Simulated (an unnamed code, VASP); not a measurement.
**Cross-check of BaSi2 between VASP and the unnamed code**

Wanted: the spread between two codes on one cell, functional and k mesh. The cell is taken from a series of runs on this material, whose earlier steps may have relaxed, scaled, displaced or heated it; both programs get it as it stands.

Main program and level: unnamed code; plane waves, with VASP 6.6.1 beside it; PBEsol.

## Step 1: The starting structure

The structure is trigonal, space group P-3m1 (No. 164). The conventional cell has a = 4.047 Å, b = 4.047 Å, c = 5.330 Å, α = 90.00°, β = 90.00°, γ = 120.00°. Nearest to Ba lie 12 Si at 3.28 to 3.82 Å. Si has 3 Si at 2.45 Å and 6 Ba at 3.28 to 3.82 Å nearest. Farther neighbours are not listed.

## Step 2: unnamed code: relaxation of cell and atoms, PBEsol

The unnamed code runs on its default PAW (the set named soft_2) files.

The relaxed volume is the usual yardstick between codes: in a stiff, nearly cubic crystal its relative difference is about their pressure difference at one cell divided by the bulk modulus.

input.yaml reads:

```yaml
crystal:
  lattice:
    - [4.047, 0.0, 0.0]
    - [-2.0235, 3.5048048091, 0.0]
    - [0.0, 0.0, 5.33]
  atoms:
    - { symbol: Ba, position: [0.0, 0.0, 0.0] }
    - { symbol: Si, position: [0.3333333333, 0.6666666667, 0.432] }
    - { symbol: Si, position: [0.6666666667, 0.3333333333, 0.568] }
kpoints:
  mp_grid: { grid: [9, 9, 6] }
hamiltonian:
  xc: pbesol
scf:
  occupations: { method: gaussian, width: 0.1 }
output:
  forces: true
  stress: true
  eigenvalues: true
relax:
  adjacent_minimum: "off"
  f_tol: 0.005
  max_steps: 80
  cell: { stress_tol: 0.05 }
```

Started as:

```bash
$ dft run input.yaml --threads 8 --pin off --max-ram 16384MiB --backend cpu --events-out ev --progress --plain --runs-dir out
```

Numbers of over 12 decimals in the logs are rounded to 6 here.

What it wrote:

```text
Engine: dft, aarch64-unknown-linux-gnu
Pseudopotentials: kind: paw
Pseudopotential: Ba, paw, valence charge 10, recommended cutoff 420 eV (normal), Ba.paw
Pseudopotential: Si, paw, valence charge 4, recommended cutoff 420 eV (normal), Si.paw
Functional definition: PBEsol
  exchange = pbesol_x
  correlation = pbesol_c
Crystal: 3 atoms, lattice volume = 75.600 Å³
Basis set: ecut = 420 eV, 1457 PW (Γ), exchange–correlation on 60×60×72 points (8 copies of the dense FFT grid, shifted against one another)
Bands: 13, of which v1, the nominal top of the filled ones, is band 9 counted from 1 (8 counted from 0)
Symmetry: 12 space group operations
Space group: P-3m1 (ITA 164), of the structure as read, at distance tolerance 4.2e-5 Å
k-points: 62 of 486
Non-local potential: Ba, projectors of the file, l = 0: 3, l = 1: 2, l = 2: 2, l = 3: 2
Non-local potential: Si, projectors of the file, l = 0: 2, l = 1: 2, l = 2: 2
PAW form: soft (Blöchl's): semilocal exchange-correlation on the pseudo side does not see the compensation charge
PAW frozen core: Ba, regenerated for the run's functional, and the local potential with it (the file was generated under x = pbe(κ = 0.804, μ = 0.219515), c = pbe(β = 0.066725))
PAW frozen core: Si, regenerated for the run's functional, and the local potential with it (the file was generated under x = pbe(κ = 0.804, μ = 0.219515), c = pbe(β = 0.066725))
PAW one-centre angular grid: Ba, 194 points (default); XC on 64 Gauss nodes
PAW one-centre angular grid: Si, 110 points (default); XC on 64 Gauss nodes
Initial density: superposition of atomic densities (neutral atoms: chi_scale 0, normalization atom), corrected by the library's trained network
Initial wavefunctions: pseudopotential atomic-orbital guess
Functional: x = pbesol(κ = 0.804, μ = 0.123457), c = pbesol(β = 0.046)
SCF iter   1: F=—  HF=-7106.892480 eV  |F-HF|=—  |Δ(HF+E_count)|=         —  Δρ=3.86e-3  dr2=3.28e-2  ethr=1.77e-3  ⟨swp⟩=6.6  Hψ=5739  notcnv=0
preconditioner: auto → Kerker (q_TF=auto, 2.148 Å⁻¹)  [metal: Δε(μ)=0.066 eV  Ē_g=9.830 eV  σ=0.100 eV  W_gap=0.35  n_scr=20 (ndim 8)  ℏωp=17.1 eV  f_vac=0.000  D(μ)=1.00/eV (n_scr^D=2)]
SCF iter   2: F=—  HF=-7106.886523 eV  |F-HF|=—  |Δ(HF+E_count)|=   5.96e-3  Δρ=2.39e-3  dr2=1.33e-2  ethr=1.82e-4  ⟨swp⟩=1.0  Hψ=1303  notcnv=0
SCF iter   3: F=—  HF=-7106.883117 eV  |F-HF|=—  |Δ(HF+E_count)|=   3.41e-3  Δρ=3.03e-4  dr2=6.91e-5  ethr=7.41e-5  ⟨swp⟩=2.0  Hψ=1028  notcnv=0
SCF iter   4: F=—  HF=-7106.883097 eV  |F-HF|=—  |Δ(HF+E_count)|=   2.05e-5  Δρ=1.15e-4  dr2=1.69e-5  ethr=3.84e-7  ⟨swp⟩=2.6  Hψ=1223  notcnv=0
SCF iter   5: F=—  HF=-7106.883096 eV  |F-HF|=—  |Δ(HF+E_count)|=   5.34e-7  Δρ=1.94e-5  dr2=5.96e-7  ethr=9.40e-8  ⟨swp⟩=2.1  Hψ=963  notcnv=0
SCF iter   6: F=-7106.883096 eV  HF=-7106.883096 eV  |F-HF|=2.59e-10  |Δ(HF+E_count)|=   1.67e-8  Δρ=5.10e-6  dr2=3.08e-8  ethr=5.56e-10  ⟨swp⟩=6.4  Hψ=4698  notcnv=0
SCF 1 converged in 6 iterations: F = -7106.883096 eV  dr2 = 3.08e-8
  greatest PAW one-centre occupation: 0.955 electrons in one spin orbital (limit 2), on the Ba atom at site 0 (counted from 0), in its partial waves of l = 0
relax step   1: F+E_penalty+E_count = -7106.88309626 eV  Δ(F+E_penalty+E_count) = +0.000e0 eV  max|allowed force component| = 1.044e-1 eV/Å  Δτ_max = 0.0000 Å  P = -1.279 GPa  Ω = 75.600 Å³  (6 SCF iters, dr2 threshold 1.00e-7 eV, accepted)
[...]
relax step   2: F+E_penalty+E_count = -7106.89264736 eV  Δ(F+E_penalty+E_count) = -9.551e-3 eV  max|allowed force component| = 1.261e-1 eV/Å  Δτ_max = 0.0038 Å  P = -0.231 GPa  Ω = 74.009 Å³  energy of the carried Pulay correction = +1.354e-4 eV  (4 SCF iters, dr2 threshold 3.00e-7 eV, accepted)
[...]
relax step   3: F+E_penalty+E_count = -7106.89689373 eV  Δ(F+E_penalty+E_count) = -4.246e-3 eV  max|allowed force component| = 1.628e-2 eV/Å  Δτ_max = 0.0307 Å  P = -0.099 GPa  Ω = 73.527 Å³  energy of the carried Pulay correction = +1.770e-4 eV  (5 SCF iters, dr2 threshold 3.00e-7 eV, accepted)
[...]
relax step   4: F+E_penalty+E_count = -7106.89711102 eV  Δ(F+E_penalty+E_count) = -2.173e-4 eV  max|allowed force component| = 8.718e-4 eV/Å  Δτ_max = 0.0029 Å  P = +0.015 GPa  Ω = 73.408 Å³  energy of the carried Pulay correction = +1.873e-4 eV  (4 SCF iters, dr2 threshold 8.96e-8 eV, accepted)
[...]
relax step   5: F+E_penalty+E_count = -7106.89695596 eV  Δ(F+E_penalty+E_count) = +1.551e-4 eV  max|allowed force component| = 8.436e-4 eV/Å  Δτ_max = 0.0000 Å  P = +0.012 GPa  Ω = 73.408 Å³  stress off target by 2.06e-2 GPa  SCF on the basis re-selected at this cell (its energy is not comparable with the rows above)  (5 SCF iters)
basis re-selected at this cell: Δ(F+E_penalty+E_count) = +1.551e-4 eV, ΔP = -0.004 GPa vs the last step (what re-selecting the basis moved, of the pressure what is left beyond the Pulay correction that the steps carried, after the strain that the cell walked since its last selection, with what the two solves' SCF thresholds leave and, on support functions, any second-order correction that the steps lacked; it is no measure of the basis error at this ecutwfc). The dense FFT grid was sized anew with the basis: this SCF ran on 27×27×36 points, the steps before it on 30×30×36, so part of this shift can come from that change (see relax.cell in the input reference). [rest of the remark cut]
SCF converged after 5 iterations
Free energy (F): -7106.896956 eV
Harris-Foulkes:  -7106.896956 eV  (|F-HF|=4.55e-12)
Internal energy: -7106.890145 eV  (E = F + TS)
E sigma→0 (E₀):  -7106.893551 eV
Entropy (-TS):   -0.006811 eV (-2.270 meV/atom)
Fermi energy:    9.080754 eV
--- Per-component energies (eV) ---
  E_band       = -14.377993
  E_kinetic    = 250.510900
  E_local      = -277.972815  (includes V_loc(G=0)·N_el)
  E_nonlocal   = 110.188935
  E_hartree    = 87.712207
  E_xc         = -277.380496
  E_vxc        = -230.879387  (∫ρ·V_xc dr)
  E_paw        = -6138.126057  (= ΣΔE_a)
  E_vpaw       = -41.650050  (= ΣTr[D̂ρ^β])
  E_aug_tail   = 0.000011  (compensation charges beyond the density's cutoff)
  E_ewald      = -862.037385
  E_core_change = 0.214554  (= ΣΔE_core)
  E_smearing   = -0.006811  (= −TS)
  E_closure    = 0.000000  (closes the sum)
  Σ components = -7106.896956   (vs F -7106.896956, Δ=0.00e0)
--- Forces (eV/Å), atoms counted from 1 ---
  atom   1  Ba     0.00000000    -0.00000000     0.00000000
  atom   2  Si    -0.00000000    -0.00000000     0.00084365
  atom   3  Si     0.00000000     0.00000000    -0.00084365
  max |Σ_I F_I| component: 4.63e-18 eV/Å
--- Stress (GPa, compression-positive) ---
        0.020584      -0.000000      -0.000000
        0.000000       0.020584       0.000000
       -0.000000       0.000000      -0.006169
  P = ⅓ Tr σ = 0.0117 GPa (0.117 kbar)
--- Band table (eV; the first three rows and the last of 62) ---
  k-point 0: bands = [... 5 lower, 6.2973, 7.1667, 7.1667, 7.9715, 9.3059, 11.0032, 11.0032, 12.5911]
  k-point 1: bands = [... 5 lower, 5.6837, 7.2161, 7.2161, 8.5397, 9.3792, 10.6003, 10.6003, 12.1907]
  k-point 2: bands = [... 5 lower, 4.7987, 7.3251, 7.3251, 9.2809, 9.7508, 10.0734, 10.0734, 11.5891]
  k-point 61: bands = [... 5 lower, 0.8244, 4.9866, 7.7320, 7.7320, 11.0460, 12.4030, 12.4030, 13.2337]
--- Relaxed structure (4 steps of the walk, 4 accepted, 1 SCFs on fresh bases) ---
  F+E_penalty+E_count = -7106.89695596 eV   max|allowed force component| = 8.436e-4 eV/Å   (the final SCF, on the basis selected at the relaxed cell)
  cell:  # Å, volume = 73.4083 Å³
    - [4.032225, 0, -1.3239385317813553e-17]
    - [-2.016113, 3.492010, 6.619692658906776e-18]
    - [-1.743660087573598e-17, 0, 5.213445]
  atoms:
    - { symbol: Ba, position: [0, 0, 0] }
    - { symbol: Si, position: [0.333333, 0.666667, 0.439026] }
    - { symbol: Si, position: [0.666667, 0.333333, 0.560974] }
```

Elapsed: 2.8 s, on 8 threads of Arm Neoverse V2, shared host; peak memory 0.46 GiB.

## Step 3: VASP: relaxation of cell and atoms, PBEsol

The same cell, functional, mesh and smearing now go to VASP, with its own data sets.

Lines of VASP's logs that name or quote its potential files are left out.

INCAR reads:

```
SYSTEM = BaSi2
ALGO = Normal ; EDIFF = 1E-6
EDIFFG = -0.005 ; ENCUT = 600
GGA = PS ; IBRION = 2
ISIF = 3 ; ISMEAR = 0
LASPH = .TRUE. ; LCHARG = .FALSE.
LREAL = .FALSE. ; LWAVE = .FALSE.
NELM = 80 ; NSW = 100
PREC = Accurate ; SIGMA = 0.1
```

POSCAR reads:

```
BaSi2
1.0
    4.0470000000      0.0000000000      0.0000000000
   -2.0235000000      3.5048048091      0.0000000000
    0.0000000000      0.0000000000      5.3300000000
Ba Si
1 2
Direct
    0.0000000000      0.0000000000      0.0000000000
    0.3333333333      0.6666666667      0.4320000000
    0.6666666667      0.3333333333      0.5680000000
```

KPOINTS reads:

```
k-points
0
G
  9 9 6
  0 0 0
```

The projector-augmented-wave data sets are Ba_sv and Si (PBE family, release 64).

Started as:

```bash
$ mpirun -np 1 vasp_std > vasp.out
```

What it wrote:

```text
[banner, memory and clock lines left out]
POSCAR found type information on POSCAR BaSi
 POSCAR found :  2 types and       3 ions
|                                                                             |
|                                                                             |
|     You enforced a specific xc type in the INCAR file but a different       |
|     [... a line on the potential file left out ...]
|     I HOPE YOU KNOW WHAT YOU ARE DOING!                                     |
|                                                                             |

 LDA part: xc-table for (Slater+PW92), standard interpolation
 POSCAR, INCAR and KPOINTS ok, starting setup
 FFT: planning ... GRIDC
 FFT: planning ... GRID_SOFT
 FFT: planning ... GRID
 WAVECAR not read
 entering main loop
N       E                     dE             d eps       ncg     rms          rms(c)
DAV:   1     0.821141295501E+02    0.82114E+02   -0.83533E+03  1612   0.134E+03
DAV:   2    -0.953126779906E+01   -0.91645E+02   -0.87684E+02  2152   0.194E+02
DAV:   3    -0.148957797023E+02   -0.53645E+01   -0.52700E+01  2258   0.478E+01
DAV:   4    -0.150153109453E+02   -0.11953E+00   -0.11948E+00  2169   0.736E+00
DAV:   5    -0.150180176997E+02   -0.27068E-02   -0.27066E-02  2345   0.823E-01    0.605E+00
DAV:   6    -0.148931953757E+02    0.12482E+00   -0.10586E-01  1987   0.184E+00    0.356E+00
DAV:   7    -0.148469566392E+02    0.46239E-01   -0.13806E-01  2075   0.220E+00    0.277E-01
DAV:   8    -0.148458272014E+02    0.11294E-02   -0.11378E-02  1942   0.678E-01    0.129E-01
DAV:   9    -0.148458355828E+02   -0.83814E-05   -0.23410E-04  2128   0.116E-01    0.720E-02
DAV:  10    -0.148458472418E+02   -0.11659E-04   -0.19840E-05  2060   0.316E-02    0.162E-02
DAV:  11    -0.148458471111E+02    0.13065E-06   -0.90078E-06  2032   0.161E-02
   1 F= -.14845847E+02 E0= -.14843215E+02  d E =-.148458E+02
[...]
2 F= -.14851261E+02 E0= -.14848554E+02  d E =-.541417E-02
[...]
3 F= -.14851506E+02 E0= -.14848785E+02  d E =-.565922E-02
[...]
4 F= -.14855183E+02 E0= -.14852283E+02  d E =-.367694E-02
[...]
5 F= -.14857637E+02 E0= -.14854131E+02  d E =-.613079E-02
[...]
6 F= -.14857687E+02 E0= -.14854275E+02  d E =-.618111E-02
[...]
7 F= -.14858072E+02 E0= -.14854520E+02  d E =-.384238E-03
       N       E                     dE             d eps       ncg     rms          rms(c)
DAV:   1    -0.148581548249E+02   -0.83125E-04   -0.52297E-03  1657   0.478E-01    0.363E-02
DAV:   2    -0.148581319222E+02    0.22903E-04   -0.11143E-04  2077   0.728E-02    0.191E-02
DAV:   3    -0.148581171587E+02    0.14764E-04   -0.35319E-05  2017   0.400E-02    0.422E-03
DAV:   4    -0.148581171281E+02    0.30579E-07   -0.20922E-06  1773   0.908E-03
   8 F= -.14858117E+02 E0= -.14854510E+02  d E =-.429687E-03
[... lines that VASP prints between these steps are left out, but for these:]
 ZBRENT: interpolating
 reached required accuracy - stopping structural energy minimisation
```

From OUTCAR (step 3):

```text
 ion  position               nearest neighbor table
   1  0.000  0.000  0.000-   2 3.28   3 3.28   2 3.28   3 3.28   3 3.28   2 3.28   3 3.82   2 3.82
                             2 3.82   3 3.82   3 3.82   2 3.82
   2  0.333  0.667  0.432-   3 2.45   3 2.45   3 2.45   1 3.28   1 3.28   1 3.28   1 3.82   1 3.82
                             1 3.82
   3  0.667  0.333  0.568-   2 2.45   2 2.45   2 2.45   1 3.28   1 3.28   1 3.28   1 3.82   1 3.82
                             1 3.82

----------------------------------------------------------------------------------------

  volume of cell :      75.6004

  direct lattice vectors                    reciprocal lattice vectors
     4.047000000  0.000000000  0.000000000     0.247096615  0.142661297  0.000000000
    -2.023500000  3.504804809  0.000000000     0.000000000  0.285322594  0.000000000
     0.000000000  0.000000000  5.330000000     0.000000000  0.000000000  0.187617261

 Following reciprocal coordinates:
            Coordinates               Weight
  0.000000  0.000000  0.000000      1.000000
  0.111111  0.000000  0.000000      6.000000
  0.222222  0.000000  0.000000      6.000000
  0.333333  0.000000  0.000000      6.000000
  0.444444  0.000000  0.000000      6.000000
  0.111111  0.111111  0.000000      6.000000
  0.222222  0.111111  0.000000     12.000000
  0.333333  0.111111  0.000000     12.000000
  0.444444  0.111111  0.000000      6.000000
  0.222222  0.222222  0.000000      6.000000
  0.333333  0.222222  0.000000     12.000000
  0.333333  0.333333  0.000000      2.000000
  0.000000  0.000000  0.166667      2.000000
  0.111111  0.000000  0.166667      6.000000
  0.000000  0.111111  0.166667      6.000000
  0.222222  0.000000  0.166667      6.000000
  0.000000  0.222222  0.166667      6.000000
  0.333333  0.000000  0.166667      6.000000
  0.000000  0.333333  0.166667      6.000000
  0.444444  0.000000  0.166667      6.000000
[...]
5      -4.0758      2.00000
      6      -1.1886      2.00000
      7       1.1938      2.00000
      8       2.4457      2.00000
      9       4.5656      2.00000
     10       6.5616      0.00000
     11       6.6131      0.00000
     12       8.0704      0.00000
     13       8.7813      0.00000

 k-point    11 :       0.3333    0.2222    0.0000
  band No.  band energies     occupation
      1     -22.3512      2.00000
      2      -8.2337      2.00000
      3      -7.8161      2.00000
      4      -7.7102      2.00000
      5      -3.2983      2.00000
      6      -2.0755      2.00000
      7       0.6844      2.00000
      8       2.5629      2.00000
      9       3.9320      2.00000
     10       6.2618      0.00000
     11       7.6739      0.00000
     12       8.2768      0.00000
     13       9.2434      0.00000

 k-point    12 :       0.3333    0.3333    0.0000
  band No.  band energies     occupation
      1     -22.3451      2.00000
      2      -8.0661      2.00000
      3      -8.0661      2.00000
      4      -7.6947      2.00000
      5      -2.6222      2.00000
      6      -2.6222      2.00000
      7       0.2481      2.00000
      8       3.1034      2.00000
      9       3.1034      2.00000
     10       7.2898      0.00000
     11       7.2898      0.00000
     12       8.6112      0.00000
     13       9.9434      0.00000

 k-point    13 :       0.0000    0.0000    0.1667
  band No.  band energies     occupation
      1     -22.4607      2.00000
      2      -8.1667      2.00000
      3      -7.2919      2.00000
      4      -7.2919      2.00000
      5      -5.5474      2.00000
      6       1.8365      2.00000
      7       3.3368      2.00000
      8       3.3368      2.00000
      9       4.7127      2.00000
     10       5.4786      0.00418
     11       6.7869      0.00000
     12       6.7869      0.00000
     13       8.3255      0.00000

 [... further k-points ...]

------------------------ aborting loop because EDIFF is reached ----------------------------------------

  FORCE on cell =-STRESS in cart. coord.  units (eV):
  Direction    XX          YY          ZZ          XY          YZ          ZX
  --------------------------------------------------------------------------------------
  augment   -20.91810   -20.91810   -21.30890     0.00000     0.00000    -0.00000
  -------------------------------------------------------------------------------------
  Total        0.0045616      0.0045616      0.0085368      0.0000000      0.0000000      0.0000000
  in kB        0.0987140      0.0987140      0.1847396      0.0000000      0.0000000      0.0000000
  external PRESSURE =       0.1273892 kB  Pullay stress =       0.0000000 kB

 VOLUME and BASIS-vectors are now :
 -----------------------------------------------------------------------------
  energy-cutoff  :      600.00
  volume of cell :       74.04
      direct lattice vectors                 reciprocal lattice vectors
     4.045598412 -0.000000000  0.000000000     0.247182221  0.142710722 -0.000000000
    -2.022799206  3.503590998  0.000000000     0.000000000  0.285421443 -0.000000000
     0.000000000  0.000000000  5.223341837    -0.000000000 -0.000000000  0.191448316

 POSITION                                       TOTAL-FORCE (eV/Angst)
 -----------------------------------------------------------------------------------
      0.00000     -0.00000      0.00000        -0.000000     -0.000000      0.000000
     -0.00000      2.33573      2.30663        -0.000000      0.000000      0.002567
      2.02280      1.16786      2.91671         0.000000     -0.000000     -0.002567
 -----------------------------------------------------------------------------------
    total drift:                               -0.000000     -0.000000     -0.000000

  FREE ENERGIE OF THE ION-ELECTRON SYSTEM (eV)
  ---------------------------------------------------
  free  energy   TOTEN  =       -14.8581171281 eV

  energy  without entropy=      -14.8509022688  energy(sigma->0) =      -14.85450970

 reached required accuracy - stopping structural energy minimisation

[... 11 further parts left out ...]
```

CONTCAR:

```
BaSi2
   1.00000000000000
     4.0455984121531818   -0.0000000000000000    0.0000000000000000
    -2.0227992060765909    3.5035909984190421    0.0000000000000000
     0.0000000000000000    0.0000000000000000    5.2233418370652762
  Ba              Si
     1     2
Direct
     0.0000000000000000    0.0000000000000000    0.0000000000000000
     0.3333333332999970    0.6666666667000030    0.4416013670431550
     0.6666666667000030    0.3333333332999970    0.5583986329568450
```

Harder data sets than Ba_sv exist (the GW ones), and pressures, volumes and forces can shift noticeably with them.

## Step 4: Comparison

Known differences besides the potentials themselves: the cutoff is 420 eV in the unnamed code and 600 eV in VASP; the unnamed code makes its cores anew for this functional, VASP keeps those of its PBE data sets; the unnamed code adds a Pulay correction to the stress that steers its cell, VASP none. Total energies have different zeros and are not compared.

Both answers:

```tsv
quantity	unnamed code	VASP	difference
volume (Å³)	73.41	74.04	-0.85 %
edge a after relaxation, in the typed setting (Å)	4.032	4.046	-0.33 %
edge c after relaxation, in the typed setting (Å)	5.213	5.223	-0.19 %
```

## Step 5: Summary of results

| Item | Value |
| --- | --- |
| difference in volume (relaxation of cell and atoms, PBEsol) | -0.85 % |

The difference in volume is -0.85 % (relaxation of cell and atoms, PBEsol), within the 1.2 % picked in this series as the mark of a large difference, as far as the stopping tolerances let one tell. Such differences can come from data sets, numerical settings and the points named under the comparisons, not from the functional's error against experiment.

[Lines on the potential files, build, host, timing and source positions are cut from VASP's logs without a mark.]

[Logs are printed without paths, hosts, clocks, repeated set-up lines and the standing remarks that a program may print on its own settings, such as how far it seeks lower states.]

[Hosts, paths, dates, database ids (printed as entryN), source tags and the programs' standing remarks are cut or masked in the printed files.]

[VASP runs that did not converge can be left out without a line of their own.]
